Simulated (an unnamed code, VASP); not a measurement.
## Mg (Magnesium): VASP beside the unnamed code

Wanted: the spread between two codes on one cell, functional and k mesh. The cell is taken from a series of runs on this material, whose earlier steps may have relaxed, scaled, displaced or heated it; both programs get it as it stands.

Method: plane waves, with VASP 6.6.1 beside it; LDA, in the unnamed code.

## 1. The starting structure

The structure is hexagonal, space group P6_3/mmc (No. 194). Conventional cell: a = 3.127 Å, b = 3.127 Å, c = 5.183 Å, α = 90.00°, β = 90.00°, γ = 120.00°. Mg has 12 Mg at 3.13 to 3.16 Å nearest.

Structure file:

```cif
data_structure
_symmetry_space_group_name_H-M 'P6_3/mmc'
_symmetry_Int_Tables_number 194
_cell_length_a 3.1266
_cell_length_b 3.1266
_cell_length_c 5.1825
_cell_angle_alpha 90.000
_cell_angle_beta 90.000
_cell_angle_gamma 120.000
_cell_volume 43.87
loop_
_atom_site_label
_atom_site_type_symbol
_atom_site_symmetry_multiplicity
_atom_site_Wyckoff_symbol
_atom_site_fract_x
_atom_site_fract_y
_atom_site_fract_z
_atom_site_occupancy
Mg1 Mg 2 c 0.33333 0.66667 0.25000 1
```

## 2. The unnamed code: zone-centre phonons, LDA, pair 1

The unnamed code runs on its PAW soft_1 files.

Second derivatives magnify differences that forces hide, and they need a tight electronic threshold.

Contents of input.yaml:

```yaml
crystal:
  lattice:
    - [3.1265995953, 0.0, 0.0]
    - [-1.5632997976, 2.707714677, 0.0]
    - [0.0, 0.0, 5.1825313145]
  atoms:
    - { symbol: Mg, position: [0.3333333326, 0.6666666674, 0.25] }
    - { symbol: Mg, position: [0.6666666674, 0.3333333326, 0.75] }
kpoints:
  mp_grid: { grid: [15, 15, 8] }
hamiltonian:
  xc: lda
  pseudopotentials: { kind: paw, paw: { folder: soft_1 }, xc_functional: pbe }
scf:
  occupations: { method: methfessel_paxton, width: 0.2 }
output:
  eigenvalues: true
phonons:
  method: dfpt
```

On the command line:

```
> dft run input.yaml --threads 4 --pin off --max-ram 10240MiB --backend cpu --events-out ev --progress --plain --runs-dir out
```

Numbers of over 12 decimals in the logs are rounded to 6 here.

Log:

```text
zone centre: on kpoints.mp_grid the ground state, and the responses unless they are solved on pairs of k-points, stand on 320 of the mesh's 1800 k-points, reduced under 4 symmetry operations, with k and −k counted as one. Each operation leaves every solved displacement unchanged or reverses it
Engine: dft, x86_64-unknown-linux-gnu
Pseudopotentials: kind: paw
Pseudopotential: Mg, paw, valence charge 10, recommended cutoff 420 eV (normal), soft_1/Mg.paw
Functional definition: SPW92
  exchange = slater_x
  correlation = pw_c
Crystal: 2 atoms, lattice volume = 43.875 Å³
Basis set: ecut = 420 eV, 881 PW (Γ), exchange–correlation on 48×48×72 points (8 copies of the dense FFT grid, shifted against one another)
Bands: 14, of which v1, the nominal top of the filled ones, is band 10 counted from 1 (9 counted from 0)
Symmetry: 24 space group operations
k-points: 320 of 1800 (irreducible under 4 space group operations, time reversal used)
Non-local potential: Mg, projectors of the file, l = 0: 3, l = 1: 2, l = 2: 1
PAW form: soft (Blöchl's): semilocal exchange-correlation on the pseudo side does not see the compensation charge
PAW frozen core: Mg, regenerated for the run's functional, and the local potential with it (the file was generated under x = pbe(κ = 0.804, μ = 0.219515), c = pbe(β = 0.066725))
PAW one-centre angular grid: Mg, 110 points (default); XC on 64 Gauss nodes
Initial density: superposition of atomic densities (chi_scale 0.1, normalization cell)
Initial wavefunctions: pseudopotential atomic-orbital guess
Functional: x = slater, c = lda
SCF iter   1: F=—  HF=-3803.249596 eV  |F-HF|=—  |Δ(HF+E_count)|=         —  Δρ=1.48e-2  dr2=1.08e-1  ethr=3.10e-3  ⟨swp⟩=5.0  Hψ=22643  notcnv=0
preconditioner: auto → none  [metal: Δε(μ)=0.031 eV  Ē_g=7.090 eV  σ=0.200 eV  W_gap=0.13  n_scr=8 (ndim 8)  ℏωp=11.2 eV  f_vac=0.000  D(μ)=0.98/eV (n_scr^D=2)  sad-step TF]
SCF iter   2: F=—  HF=-3803.220900 eV  |F-HF|=—  |Δ(HF+E_count)|=   2.87e-2  S|Δr|=    0.00e0  Δρ=9.37e-3  dr2=4.98e-2  ethr=5.39e-4  ⟨swp⟩=1.0  Hψ=7040  notcnv=0
SCF iter   3: F=—  HF=-3803.200996 eV  |F-HF|=—  |Δ(HF+E_count)|=   1.99e-2  S|Δr|=    0.00e0  Δρ=9.22e-4  dr2=4.85e-4  ethr=2.49e-4  ⟨swp⟩=2.3  Hψ=6772  notcnv=0
SCF iter   4: F=—  HF=-3803.200983 eV  |F-HF|=—  |Δ(HF+E_count)|=   1.37e-5  S|Δr|=    0.00e0  Δρ=1.45e-4  dr2=2.39e-6  ethr=2.42e-6  ⟨swp⟩=3.0  Hψ=7722  notcnv=0
SCF iter   5: F=—  HF=-3803.200989 eV  |F-HF|=—  |Δ(HF+E_count)|=   6.56e-6  S|Δr|=    0.00e0  Δρ=3.27e-6  dr2=2.28e-9  ethr=1.20e-8  ⟨swp⟩=2.0  Hψ=7147  notcnv=0
SCF iter   6: F=—  HF=-3803.200989 eV  |F-HF|=—  |Δ(HF+E_count)|=   9.11e-9  S|Δr|=    0.00e0  Δρ=2.32e-7  dr2=1.17e-11  ethr=1.14e-11  ⟨swp⟩=2.6  Hψ=8020  notcnv=0
SCF iter   7: F=-3803.200989 eV  HF=-3803.200989 eV  |F-HF|=4.55e-13  |Δ(HF+E_count)|=  6.82e-12  S|Δr|=    0.00e0  Δρ=5.68e-9  dr2=6.92e-15  ethr=1.00e-12  ⟨swp⟩=6.0  Hψ=21190  notcnv=0
SCF 1 converged in 7 iterations: F = -3803.200989 eV  dr2 = 6.92e-15
  greatest PAW one-centre occupation: 1.000 electrons in one spin orbital (limit 2), on the Mg atom at site 1 (counted from 0), in its partial waves of l = 1
DFPT response loops at Γ: preconditioner auto → Kerker (q_TF=auto, 2.393 Å⁻¹) (partly filled bands, converged f_vac=0.000); β = 1.00, the filter's whole step (`scf.mixing.beta` (0.50) is not read by the response loops under this deck's `scf.mixing.preconditioner`; to damp them name `kerker` or `kerker_dos`, under which they read `scf.mixing.beta`, and type it under 1.00, their step now; both keys bind the ground state too); Broyden in place of MSR1
SCF converged after 7 iterations
Stability not checked: this state was not tested for a lower state beside it, because cold or Methfessel-Paxton smearing, or corrected tetrahedra, fill the levels in a way that the test cannot read (fill_not_monotonic; see scf.lower_state_search)
Free energy (F): -3803.200989 eV
Harris-Foulkes:  -3803.200989 eV  (|F-HF|=4.55e-13)
Internal energy: -3803.199825 eV  (E = F + TS)
E sigma→0 (E₀):  -3803.200698 eV
Entropy (-TS):   -0.001165 eV (-0.582 meV/atom)
Fermi energy:    5.787623 eV
--- Per-component energies (eV) ---
  E_band       = -708.910419
  E_kinetic    = 139.642027
  E_local      = -3391.251292  (includes V_loc(G=0)·N_el)
  E_nonlocal   = 392.085994
  E_hartree    = 1153.567558
  E_xc         = -51.881610
  E_vxc        = -67.396672  (∫ρ·V_xc dr)
  E_paw        = -560.066373  (= ΣΔE_a)
  E_vpaw       = -89.125330  (= ΣTr[D̂ρ^β])
  E_aug_tail   = -0.000264  (compensation charges beyond the density's cutoff)
  E_ewald      = -1485.596823
  E_core_change = 0.300959  (= ΣΔE_core)
  E_smearing   = -0.001165  (= −TS)
  E_closure    = -0.000000  (closes the sum)
  Σ components = -3803.200989   (vs F -3803.200989, Δ=0.00e0)
--- Band table (eV; the first three rows and the last of 320) ---
  k-point 0: bands = [... 6 lower, -36.8920, -36.8920, -1.3218, 3.9675, 4.3217, 17.1594, 17.1594, 17.3475]
  k-point 1: bands = [... 6 lower, -36.8922, -36.8922, -1.2338, 2.8794, 5.5602, 16.5625, 17.2260, 17.2260]
  k-point 2: bands = [... 6 lower, -36.8927, -36.8927, -0.9704, 1.7867, 7.1041, 14.5875, 17.4172, 17.4172]
  k-point 319: bands = [... 6 lower, -36.9023, -36.9023, 3.3368, 3.3368, 8.3960, 8.3960, 9.9100, 9.9100]
--- Phonons (Γ-DFPT): 2 representative perturbations + reference, on 320 of 1800 k-points (Σ response iterations 6) ---
  k mesh reduced under 4 symmetry operations, with k and −k counted as one. Each operation leaves every solved displacement unchanged or reverses it
  ASR residual: 4.583e-6 → 0.000e0 eV/Å²; symmetrization residual: 1.578e-10 eV/Å²
  ASR residual per site (eV/Å²): 4.58e-6 4.58e-6
  Γ frequencies (cm⁻¹): 0.00 0.00 0.00 121.80 121.80 238.25
  non-analytic LO–TO correction: not included (Born effective charges unavailable; polar crystals: no LO–TO splitting at Γ)
```

Elapsed: 23 s, on 4 threads of Intel Xeon at 2.50GHz (Skylake/Cascade Lake), shared host; peak memory 0.72 GiB.

The column dr2 measures how far the density is from self-consistency, as an energy; F and HF (Harris–Foulkes) agree once it is small.

## 3. VASP: zone-centre phonons, LDA, pair 1

The same cell, functional (in two slightly different forms), mesh and smearing now go to VASP, with its own data sets.

Lines of VASP's logs that name or quote its potential files are left out.

Contents of INCAR:

```
SYSTEM = Mg
PREC = Accurate
ENCUT = 600
EDIFF = 1E-08
NELM = 120
ISMEAR = 1
SIGMA = 0.2
LREAL = .FALSE.
ALGO = Normal
GGA = PW92
NBANDS = 8
LORBIT = 11
LWAVE = .FALSE.
LCHARG = .FALSE.
ISIF = 2
IBRION = 8
LASPH = .TRUE.
GGA_COMPAT = .FALSE.
KPAR = 2
```

Contents of POSCAR:

```
Mg
1.0
    3.1265995953      0.0000000000      0.0000000000
   -1.5632997976      2.7077146770      0.0000000000
    0.0000000000      0.0000000000      5.1825313145
Mg
2
Direct
    0.3333333355      0.6666666689      0.2500000000
    0.6666666689      0.3333333355      0.7500000000
```

Contents of KPOINTS:

```
Automatic mesh
0
Gamma
15 15 8
0 0 0
```

The projector-augmented-wave data sets are Mg (LDA family, release 64).

On the command line:

```
> mpirun -np 2 vasp_std
```

Log:

```text
[banner, memory and clock lines left out]
running    2 mpi-ranks, on    1 nodes
 distrk:  each k-point on    1 cores,    2 groups
 distr:  one band on    1 cores,    1 groups

 POSCAR found type information on POSCAR Mg
 POSCAR found :  1 types and       2 ions
|                                                                             |
|               ----> ADVICE to this user running VASP <----                  |
|                                                                             |
|     You enforced a specific xc type in the INCAR file but a different       |
|     [... a line on the potential file left out ...]
|     I HOPE YOU KNOW WHAT YOU ARE DOING!                                     |
|                                                                             |

 LDA part: xc-table for (Slater(with rela. corr.)+PW92), standard interpolation
 POSCAR, INCAR and KPOINTS ok, starting setup
 FFT: planning ... GRIDC
 FFT: planning ... GRID_SOFT
 FFT: planning ... GRID
 WAVECAR not read
 entering main loop
       N       E                     dE             d eps       ncg     rms          rms(c)
DAV:   1    -0.818979663376E+00   -0.81898E+00   -0.14902E+03  2160   0.407E+02
DAV:   2    -0.360660198550E+01   -0.27876E+01   -0.26215E+01  3016   0.235E+01
DAV:   3    -0.362179725868E+01   -0.15195E-01   -0.15079E-01  2760   0.221E+00
DAV:   4    -0.362183625633E+01   -0.38998E-04   -0.38996E-04  3272   0.974E-02
DAV:   5    -0.362183631865E+01   -0.62316E-07   -0.62828E-07  2776   0.271E-03    0.939E-01
DAV:   6    -0.361028272662E+01    0.11554E-01   -0.63941E-04  2720   0.155E-01    0.597E-01
DAV:   7    -0.360111939250E+01    0.91633E-02   -0.21892E-03  2344   0.283E-01    0.302E-02
DAV:   8    -0.360111152669E+01    0.78658E-05   -0.15975E-05  3432   0.229E-02    0.654E-03
DAV:   9    -0.360111051279E+01    0.10139E-05   -0.63930E-07  2544   0.410E-03    0.586E-04
DAV:  10    -0.360111050194E+01    0.10853E-07   -0.21813E-09  3120   0.341E-04    0.113E-04
DAV:  11    -0.360111050217E+01   -0.22601E-09   -0.90049E-11  1608   0.759E-05
   1 F= -.36011105E+01 E0= -.36007366E+01  d E =-.112162E-02
 Linear response reoptimize wavefunctions to high precision
DAV:   1    -0.360111050217E+01   -0.40075E-11   -0.34176E-12  1968   0.106E-05
 Linear response DOF=           2
 Linear response progress:
  Degree of freedom:   1/  2
       N       E                     dE             d eps       ncg     rms          rms(c)
RMM:   1    -0.136392844031E-02   -0.13639E-02   -0.98074E-04 16303   0.182E-01
RMM:   2    -0.136969037264E-02   -0.57619E-05   -0.51476E-06 13991   0.132E-02    0.218E-02
RMM:   3    -0.135353827984E-02    0.16152E-04   -0.23923E-07 14257   0.380E-03    0.138E-02
RMM:   4    -0.135020759849E-02    0.33307E-05   -0.50083E-07 13368   0.587E-03    0.640E-04
RMM:   5    -0.135070054892E-02   -0.49295E-06   -0.14638E-08 14926   0.672E-04    0.107E-04
RMM:   6    -0.135075547633E-02   -0.54927E-07   -0.22373E-10 15021   0.675E-05    0.128E-05
RMM:   7    -0.135078113679E-02   -0.25660E-07   -0.86714E-10 15477   0.107E-05    0.255E-06
RMM:   8    -0.135077837475E-02    0.27620E-08    0.84772E-10 13915   0.240E-06    0.233E-07
 first order change of Fermi-energy   0.18186E-06
 force on displaced ion       1 direction 1 :  -0.668   0.000   0.000
 Linear response progress:
  Degree of freedom:   2/  2
       N       E                     dE             d eps       ncg     rms          rms(c)
RMM:   1    -0.136618769114E-01   -0.13662E-01   -0.74036E-02  6918   0.310E-01
RMM:   2    -0.434694416712E-02    0.93149E-02   -0.13595E-03  4730   0.399E-02    0.303E-02
RMM:   3    -0.420138613587E-02    0.14556E-03   -0.87329E-05  4784   0.125E-02    0.135E-02
RMM:   4    -0.422322446347E-02   -0.21838E-04   -0.18989E-05  4853   0.635E-03    0.514E-03
RMM:   5    -0.422078249183E-02    0.24420E-05   -0.39388E-06  4944   0.274E-03    0.248E-04
RMM:   6    -0.422083474823E-02   -0.52256E-07    0.18175E-07  4989   0.280E-04    0.141E-04
RMM:   7    -0.422100633436E-02   -0.17159E-06    0.73089E-08  5060   0.784E-05    0.744E-06
RMM:   8    -0.422104992217E-02   -0.43588E-07    0.39180E-08  5178   0.106E-05    0.286E-06
RMM:   9    -0.422104174948E-02    0.81727E-08   -0.72490E-09  4936   0.267E-06    0.874E-07
 first order change of Fermi-energy  -0.53990E-05
 force on displaced ion       1 direction 3 :   0.000  -0.000  -2.549
 Linear response finished
```

From OUTCAR (step 3):

```text
ion  position               nearest neighbor table
   1  0.333  0.667  0.250-   2 3.16   2 3.16   2 3.16   2 3.16   2 3.16   2 3.16
   2  0.667  0.333  0.750-   1 3.16   1 3.16   1 3.16   1 3.16   1 3.16   1 3.16

  LATTYP: Found a hexagonal cell.
 ALAT       =     3.1265995953
 C/A-ratio  =     1.6575615638

 Subroutine GETGRP returns: Found 24 space group operations
 (whereof 12 operations were pure point group operations)

The static configuration has the point symmetry D_3d.
 The point group associated with its full space group is D_6h.

 Found    135 irreducible k-points:

   k-points           NKPTS =    135   k-points in BZ     NKDIM =    135   number of bands    NBANDS=      8

   dimension x,y,z NGX =    28 NGY =   28 NGZ =   42
   dimension x,y,z NGXF=    56 NGYF=   56 NGZF=   84

   ENCUT  =  600.0 eV  44.10 Ry    6.64 a.u.   6.24  6.24 10.35*2*pi/ulx,y,z

   NELECT =       4.0000    total number of electrons

 k-points in reciprocal lattice and weights: Automatic mesh
   0.00000000  0.00000000  0.00000000       0.001
   0.06666667  0.00000000  0.00000000       0.003
   0.13333333  0.00000000  0.00000000       0.003
   0.20000000 -0.00000000  0.00000000       0.003
   0.26666667  0.00000000  0.00000000       0.003
   0.33333333  0.00000000  0.00000000       0.003
   0.40000000  0.00000000  0.00000000       0.003
   0.46666667  0.00000000  0.00000000       0.003
   0.06666667  0.06666667  0.00000000       0.003
[...]
0.33333333  0.26666667  0.50000000       0.007
   0.33333333  0.33333333  0.50000000       0.001

 average (electrostatic) potential at core
       1 -39.0780       2 -39.0780

  Total       -0.0836649     -0.0836649     -0.5553916     -0.0000000     -0.0000000      0.0000000
  in kB       -3.0551791     -3.0551791    -20.2811616     -0.0000000     -0.0000000      0.0000000
  external PRESSURE =      -8.7971733 kB  Pullay stress =       0.0000000 kB

  energy-cutoff  :      600.00
  volume of cell :       43.87
      direct lattice vectors                 reciprocal lattice vectors
     3.126599595  0.000000000  0.000000000     0.319836285  0.184657565  0.000000000
    -1.563299798  2.707714677  0.000000000     0.000000000  0.369315131  0.000000000
     0.000000000  0.000000000  5.182531315     0.000000000  0.000000000  0.192955901

 POSITION                                       TOTAL-FORCE (eV/Angst)
 -----------------------------------------------------------------------------------
      0.00000      1.80514      1.29563        -0.000000      0.000000      0.000000
      1.56330      0.90257      3.88690         0.000000     -0.000000      0.000000
 -----------------------------------------------------------------------------------
    total drift:                                0.000000      0.000000     -0.000000

 Eigenvectors and eigenvalues of the dynamical matrix
 ----------------------------------------------------

   1 f  =    7.159957 THz    44.987338 2PiTHz  238.830463 cm-1    29.611190 meV
             X         Y         Z           dx          dy          dz
      0.000000  1.805143  1.295633     0.000000   -0.000000    0.707107
      1.563300  0.902572  3.886898    -0.000000   -0.000000   -0.707107

   2 f  =    3.665703 THz    23.032291 2PiTHz  122.274687 cm-1    15.160122 meV
             X         Y         Z           dx          dy          dz
      0.000000  1.805143  1.295633    -0.458516   -0.538297    0.000000
      1.563300  0.902572  3.886898     0.458516    0.538297   -0.000000

   3 f  =    3.665703 THz    23.032291 2PiTHz  122.274687 cm-1    15.160122 meV
             X         Y         Z           dx          dy          dz
      0.000000  1.805143  1.295633    -0.538297    0.458516   -0.000000
      1.563300  0.902572  3.886898     0.538297   -0.458516    0.000000

   4 f  =    0.000000 THz     0.000000 2PiTHz    0.000001 cm-1     0.000000 meV
             X         Y         Z           dx          dy          dz
      0.000000  1.805143  1.295633     0.674915    0.205988   -0.045374
      1.563300  0.902572  3.886898     0.674915    0.205988   -0.045374

   5 f/i=    0.000000 THz     0.000000 2PiTHz    0.000001 cm-1     0.000000 meV
             X         Y         Z           dx          dy          dz
      0.000000  1.805143  1.295633     0.210242   -0.644738    0.200277
      1.563300  0.902572  3.886898     0.210242   -0.644738    0.200277

   6 f/i=    0.000000 THz     0.000001 2PiTHz    0.000003 cm-1     0.000000 meV
             X         Y         Z           dx          dy          dz
      0.000000  1.805143  1.295633    -0.016971    0.204650    0.676632
      1.563300  0.902572  3.886898    -0.016971    0.204650    0.676632

 ELASTIC MODULI CONTR FROM IONIC RELAXATION (kBar)
 Direction    XX          YY          ZZ          XY          YZ          ZX
 --------------------------------------------------------------------------------
 XX         -30.1288     30.1288      0.0000     -0.0000     -0.0000      0.0000
 YY          30.1288    -30.1288     -0.0000     -0.0000      0.0000     -0.0000
 ZZ           0.0000     -0.0000     -0.0000     -0.0000      0.0000     -0.0000
 XY          -0.0000     -0.0000     -0.0000    -30.1288     -0.0000      0.0000
 YZ          -0.0000      0.0000      0.0000     -0.0000     -0.0000      0.0000
 ZX           0.0000     -0.0000     -0.0000      0.0000      0.0000     -0.0000
 --------------------------------------------------------------------------------
```

## 4. Differences

Known differences besides the potentials themselves: the data sets hold 20 valence electrons in the unnamed code (on its PAW soft_1 files) and 4 in VASP; the cutoff is 420 eV in the unnamed code and 600 eV in VASP; VASP's log shows a relativistic correction to its local exchange, the unnamed code's none. Total energies have different zeros and are not compared.

The two programs side by side:

```tsv
quantity	unnamed code	VASP	difference
optical mode 1 to 2 (cm⁻¹)	121.8	122.3	-0.39 %
optical mode 3 (cm⁻¹)	238.2	238.8	-0.24 %
```

Modes are paired by rising frequency, not by their patterns, so a pair may set unlike modes beside each other; they are those without the splitting of longitudinal modes.

(Continued in part 2 of 2.)

[Lines on the potential files, build, host, timing and source positions are cut from VASP's logs without a mark.]

[Logs are printed without paths, hosts, clocks, repeated set-up lines and the standing remarks that a program may print on its own settings, such as how far it seeks lower states.]

[Hosts, paths, dates, database ids (printed as entryN), source tags and the programs' standing remarks are cut or masked in the printed files.]

[VASP runs that did not converge can be left out without a line of their own.]
